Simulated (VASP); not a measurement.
# GaSe (space group P6_3/mmc): computed properties

Computed with PBEsol GGA, VASP's PBE PAW potentials (set 64) (plane waves; VASP 6.6.1).

```yaml
space_group: P6_3/mmc (194)
cell: a = 3.7494 Å, b = 3.7494 Å, c = 16.1567 Å, α = 90.00°, β = 90.00°, γ = 120.00°
volume_per_atom: 24.59 Å³/atom
band gap (over mesh and band path): 0.93 eV
smallest direct gap (over mesh and band path): 0.93 eV
band_edge_character: direct, Γ to Γ
density: 5.02 g/cm³
optical Γ-point spectrum: 22 (×2), 28, 56 (×2), 58 (×2), 126, 128, 205 (×4), 210 (×4), 236, 243, 304, 305 cm⁻¹
```

Space group P6₃/mmc (No. 194); a = 3.7494 Å, b = 3.7494 Å, c = 16.1567 Å, α = 90.00°, β = 90.00°, γ = 120.00°

```
atom  site  symmetry       x       y       z
----  ----  --------  ------  ------  ------
Ga      4f       3m.  0.3333  0.6667  0.1748
Se      4f       3m.  0.6667  0.3333  0.1023
```

Measured: gap 2.02 eV (computed value off by -1.09 eV), as given by Sangtae Kim et al., Scientific Data (2020), doi:10.1038/s41597-020-00723-8.  Without a dispersion term in the relaxation, distances and binding between the weakly bound layers, chains or molecules are unreliable, and so is what depends on them.

The structure comes from a computed database's GaSe entry (P6_3/mmc). It was relaxed first. Symmetry was kept, so distortions that lower it aren't found.
